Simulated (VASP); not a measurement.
# Sb3Au (Im-3m) in VASP: further runs, part 2 of 3

VASP 6.6.1. Earlier steps stand in the parts before.

### Step 4. Single point, r2SCAN

This run uses another cell than the first one, of 25.91 Å³/atom.

File POSCAR:

```
Sb3Au
1.0
   -2.9590532394      2.9590532394      2.9590532394
    2.9590532394     -2.9590532394      2.9590532394
    2.9590532394      2.9590532394     -2.9590532394
Sb Au
3 1
Direct
    0.0000000000      0.5000000000      0.5000000000
    0.5000000000      0.0000000000      0.5000000000
    0.5000000000      0.5000000000      0.0000000000
    0.0000000000      0.0000000000      0.0000000000
```

File INCAR.step1:

```
  ALGO = Normal
  EDIFF = 1E-4
  ENCUT = 520
  GGA = PE
  ISMEAR = 0
  LASPH = T
  LCHARG = F
  LREAL = F
  LWAVE = T
  NBANDS = 21
  NELM = 60
  PREC = Accurate
  SIGMA = 0.1
```

File INCAR.step2:

```
  ALGO = Normal
  EDIFF = 1E-7
  ENCUT = 520
  ISIF = 2
  ISMEAR = 0
  ISTART = 1
  LASPH = T
  LCHARG = T
  LELF = T
  LMIXTAU = T
  LREAL = F
  LVHAR = T
  LWAVE = F
  METAGGA = R2SCAN
  NBANDS = 21
  NELM = 60
  PREC = Accurate
  SIGMA = 0.1
```

File KPOINTS:

```
k-points
0
Gamma
  10 10 10
```

Potentials or basis: VASP PAW PBE potentials, release 64 (Sb, Au).

Run with:

```
> cat potpaw_PBE.64/Sb/POTCAR potpaw_PBE.64/Au/POTCAR > POTCAR
> cp INCAR.step1 INCAR
> mpirun -np 1 vasp_std > vasp.out
> cp INCAR.step2 INCAR
> mpirun -np 1 vasp_std > vasp.out
```

OUTCAR:

```text
EDIFF = 1E-7
   ENCUT = 520
   ISIF = 2
   ISMEAR = 0
   ISTART = 1
   LASPH = T
   LREAL = F
   METAGGA = R2SCAN
   NELM = 60
   PREC = Accurate

 ion  position               nearest neighbor table
   1  0.000  0.500  0.500-   2 2.96   3 2.96   4 2.96   4 2.96   3 2.96   2 2.96
   2  0.500  0.000  0.500-   1 2.96   3 2.96   4 2.96   3 2.96   4 2.96   1 2.96
   3  0.500  0.500  0.000-   1 2.96   2 2.96   4 2.96   2 2.96   1 2.96   4 2.96
   4  0.000  0.000  0.000-   1 2.96   2 2.96   3 2.96   1 2.96   2 2.96   3 2.96

  LATTYP: Found a body centered cubic cell.
 ALAT       =     5.9181064788

  Lattice vectors:

 A1 = (  -2.9590532394,   2.9590532394,   2.9590532394)
 A2 = (   2.9590532394,  -2.9590532394,   2.9590532394)
 A3 = (   2.9590532394,   2.9590532394,  -2.9590532394)

Analysis of symmetry for initial positions (statically):
=====================================================================
 Subroutine PRICEL returns:
 Original cell was already a primitive cell.

 Routine SETGRP: Setting up the symmetry group for a
 body centered cubic supercell.

 Subroutine GETGRP returns: Found 48 space group operations
 (whereof 48 operations were pure point group operations)
 out of a pool of 48 trial point group operations.

The static configuration has the point symmetry O_h .

Analysis of symmetry for dynamics (positions and initial velocities):
=====================================================================
 Subroutine PRICEL returns:
 Original cell was already a primitive cell.

 Routine SETGRP: Setting up the symmetry group for a
 body centered cubic supercell.

 Subroutine GETGRP returns: Found 48 space group operations
 (whereof 48 operations were pure point group operations)
 out of a pool of 48 trial point group operations.

The dynamic configuration has the point symmetry O_h .

 Subroutine INISYM returns: Found 48 space group operations
 (whereof 48 operations are pure point group operations),
 and found     1 'primitive' translations

----------------------------------------------------------------------------------------

                                     Primitive cell

  volume of cell :     103.6378

  direct lattice vectors                    reciprocal lattice vectors
    -2.959053239  2.959053239  2.959053239     0.000000000  0.168972965  0.168972965
     2.959053239 -2.959053239  2.959053239     0.168972965  0.000000000  0.168972965
     2.959053239  2.959053239 -2.959053239     0.168972965  0.168972965  0.000000000

  length of vectors
     5.125230553  5.125230553  5.125230553     0.238963859  0.238963859  0.238963859

  position of ions in fractional coordinates (direct lattice)
     0.000000000  0.500000000  0.500000000
     0.500000000  0.000000000  0.500000000
     0.500000000  0.500000000  0.000000000
     0.000000000  0.000000000  0.000000000

  ion indices of the primitive-cell ions
   primitive index   ion index
                 1           1
                 2           2
                 3           3
                 4           4

----------------------------------------------------------------------------------------

 KPOINTS: k-points

Automatic generation of k-mesh.
 Grid dimensions read from file:
 generate k-points for:   10   10   10

 Generating k-lattice:

  Cartesian coordinates                     Fractional coordinates (reciprocal lattice)
     0.000000000  0.016897297  0.016897297     0.100000000  0.000000000  0.000000000
     0.016897297  0.000000000  0.016897297     0.000000000  0.100000000  0.000000000
     0.016897297  0.016897297  0.000000000     0.000000000  0.000000000  0.100000000

  Length of vectors
     0.023896386  0.023896386  0.023896386

  Shift w.r.t. Gamma in fractional coordinates (k-lattice)
     0.000000000  0.000000000  0.000000000

 Subroutine IBZKPT returns following result:
 ===========================================

 Found     47 irreducible k-points:

 Following reciprocal coordinates:
            Coordinates               Weight
  0.000000  0.000000  0.000000      1.000000
  0.100000  0.000000  0.000000     12.000000
  0.200000  0.000000  0.000000     12.000000
  0.300000  0.000000  0.000000     12.000000
  0.400000  0.000000  0.000000     12.000000
  0.500000  0.000000  0.000000      6.000000
[... 16 lines left out ...]
  0.300000  0.300000  0.100000      8.000000
 -0.300000  0.300000  0.100000     24.000000
 [... further k-points ...]
   k-points           NKPTS =     47   k-points in BZ     NKDIM =     47   number of bands    NBANDS=     21
   number of dos      NEDOS =    301   number of ions     NIONS =      4
   total plane-waves  NPLWV =  64000
   dimension x,y,z NGX =    40 NGY =   40 NGZ =   40
   dimension x,y,z NGXF=    80 NGYF=   80 NGZF=   80
   ions per type =               3   1
   NGX,Y,Z   is equivalent  to a cutoff of  12.97, 12.97, 12.97 a.u.
   NGXF,Y,Z  is equivalent  to a cutoff of  25.95, 25.95, 25.95 a.u.
 SYSTEM =  unknown system
   PREC   = accura    normal or accurate (medium, high low for compatibility)
   ISTART =      1    job   : 0-new  1-cont  2-samecut
   ICHARG =      0    charge: 1-file 2-atom 10-const
   ISPIN  =      1    spin polarized calculation?
   LNONCOLLINEAR =      F non collinear calculations
   LSORBIT =      F    spin-orbit coupling
   LASPH  =      T    aspherical Exc in radial PAW
   ENCUT  =  520.0 eV  38.22 Ry    6.18 a.u.   9.53  9.53  9.53*2*pi/ulx,y,z
   NELM   =     60;   NELMIN=  2; NELMDL=  0     # of ELM steps
   EDIFF  = 0.1E-06   stopping-criterion for ELM
   LREAL  =      F    real-space projection
   EDIFFG = 0.1E-05   stopping-criterion for IOM
   NSW    =      0    number of steps for IOM
   IBRION =     -1    ionic relax: 0-MD 1-quasi-New 2-CG
   NFREE  =      0    steps in history (QN), initial steepest desc. (CG)
   ISIF   =      2    stress and relaxation
   ISYM   =      2    0-nonsym 1-usesym 2-fastsym
   POTIM  = 0.5000    time-step for ionic-motion
   TEBEG  =    0.0;   TEEND  =   0.0 temperature during run
   PSTRESS=    0.0 pullay stress
   NELECT =      26.0000    total number of electrons
   NUPDOWN=      -1.0000    fix difference up-down
   EMIN   =  10.00;   EMAX   =-10.00  energy-range for DOS
   EFERMI =   0.00;   METHOD = LEGACY
   ISMEAR =     0;   SIGMA  =   0.10  broadening in eV -4-tet -1-fermi 0-gaus
   EFERMI_NEDOS =   21; number of points for ismear=-14 and -15
   IALGO  =     38    algorithm
   IMIX   =      4    mixing-type and parameters
     AMIX     =   0.40;   BMIX     =  1.00
     AMIX_MAG =   1.60;   BMIX_MAG =  1.00
  volume/ion in A,a.u.               =      25.91       174.85
  Fermi-wavevector in a.u.,A,eV,Ry     =   1.032507  1.951156 14.504784  1.066072
  Thomas-Fermi vector in A             =   2.166708
   LORBIT       =      0    0 simple, 1 ext, 2 COOP (PROOUT), +10 PAW based schemes
   METAGGA = R2SCAN    functional components
   LHFCALC =     F    Hartree Fock is set to
   AEXX    =    0.0000 exact exchange contribution
   IVDW    =     0    specifies the selected vdW correction
   LEPSILON=     F    determine dielectric tensor
   LRPA    =     F    only Hartree local field effects (RPA)
 non-spin polarized calculation
 Gauss-broadening in eV      SIGMA  =   0.10
  energy-cutoff  :      520.00
  volume of cell :      103.64
 maximum number of plane-waves:      2826
 NGX is ok and might be reduce to    40
   NGX = 19   NGY = 19   NGZ = 19

 number of electron      26.0000001 magnetization

 Free energy of the ion-electron system (eV)
  ---------------------------------------------------
  ext. energy  EPLUGINS =         0.00000000
  ---------------------------------------------------
  free energy    TOTEN  =      -127.46376670 eV

  energy without entropy =     -127.45112448  energy(sigma->0) =     -127.45744559

 E-fermi :   7.6529     XC(G=0): -10.8334

 val. band max:        7.6392981546   @ k =   0.5000   0.5000   0.4000
 cond. band min:       7.6555295793   @ k =   0.2000   0.1000   0.0000
 fundamental gap:      0.0162314248
 Fermi energy:         7.6528724094

 k-point     1 :       0.0000    0.0000    0.0000
  band No.  band energies     occupation
      1      -5.3588      2.00000
      2      -0.0522      2.00000
      3      -0.0522      2.00000
      4       3.2310      2.00000
      5       3.2310      2.00000
      6       3.2310      2.00000
[... 565 lines left out ...]
     20      14.4602      0.00000
     21      14.6102      0.00000

 [... further k-points ...]

------------------------ aborting loop because EDIFF is reached ----------------------------------------

  FORCE on cell =-STRESS in cart. coord.  units (eV):
  Direction    XX          YY          ZZ          XY          YZ          ZX
  --------------------------------------------------------------------------------------
  -------------------------------------------------------------------------------------
  Total       -0.0124135     -0.0124135     -0.0124135      0.0000000      0.0000000      0.0000000
  in kB       -0.1919054     -0.1919054     -0.1919054      0.0000000      0.0000000      0.0000000
  external PRESSURE =      -0.1919054 kB  Pullay stress =       0.0000000 kB

 VOLUME and BASIS-vectors are now :
 -----------------------------------------------------------------------------
  energy-cutoff  :      520.00
  volume of cell :      103.64
      direct lattice vectors                 reciprocal lattice vectors
    -2.959053239  2.959053239  2.959053239     0.000000000  0.168972965  0.168972965
     2.959053239 -2.959053239  2.959053239     0.168972965  0.000000000  0.168972965
     2.959053239  2.959053239 -2.959053239     0.168972965  0.168972965  0.000000000

 POSITION                                       TOTAL-FORCE (eV/Angst)
 -----------------------------------------------------------------------------------
      2.95905      0.00000      0.00000        -0.000000      0.000000     -0.000000
      0.00000      2.95905      0.00000        -0.000000     -0.000000     -0.000000
      0.00000      0.00000      2.95905         0.000000     -0.000000      0.000000
      0.00000      0.00000      0.00000         0.000000      0.000000      0.000000
 -----------------------------------------------------------------------------------
    total drift:                               -0.000000      0.000000      0.000000

  FREE ENERGIE OF THE ION-ELECTRON SYSTEM (eV)
  ---------------------------------------------------
  free  energy   TOTEN  =      -127.4637666965 eV

  energy  without entropy=     -127.4511244783  energy(sigma->0) =     -127.45744559
```

Run time: 4.3 min. Hardware: 1 thread of Intel Xeon 8259CL, shared host; peak memory 0.32 GiB.

Results:

```yaml
Free_energy: -127.4638 eV
Pressure: 0.0 GPa
Band_gap_on_the_k_mesh: zero (bands 13 and 14 overlap by 3.30 eV)
```

Caveat: the PAW data sets were made with another functional, which shifts forces and pressure a little; spin-orbit coupling is left out, which moves the levels of the heavy elements.

(Continued in part 3 of 3.)

The gap in the log of VASP goes by the Fermi energy; the results here count the filled bands.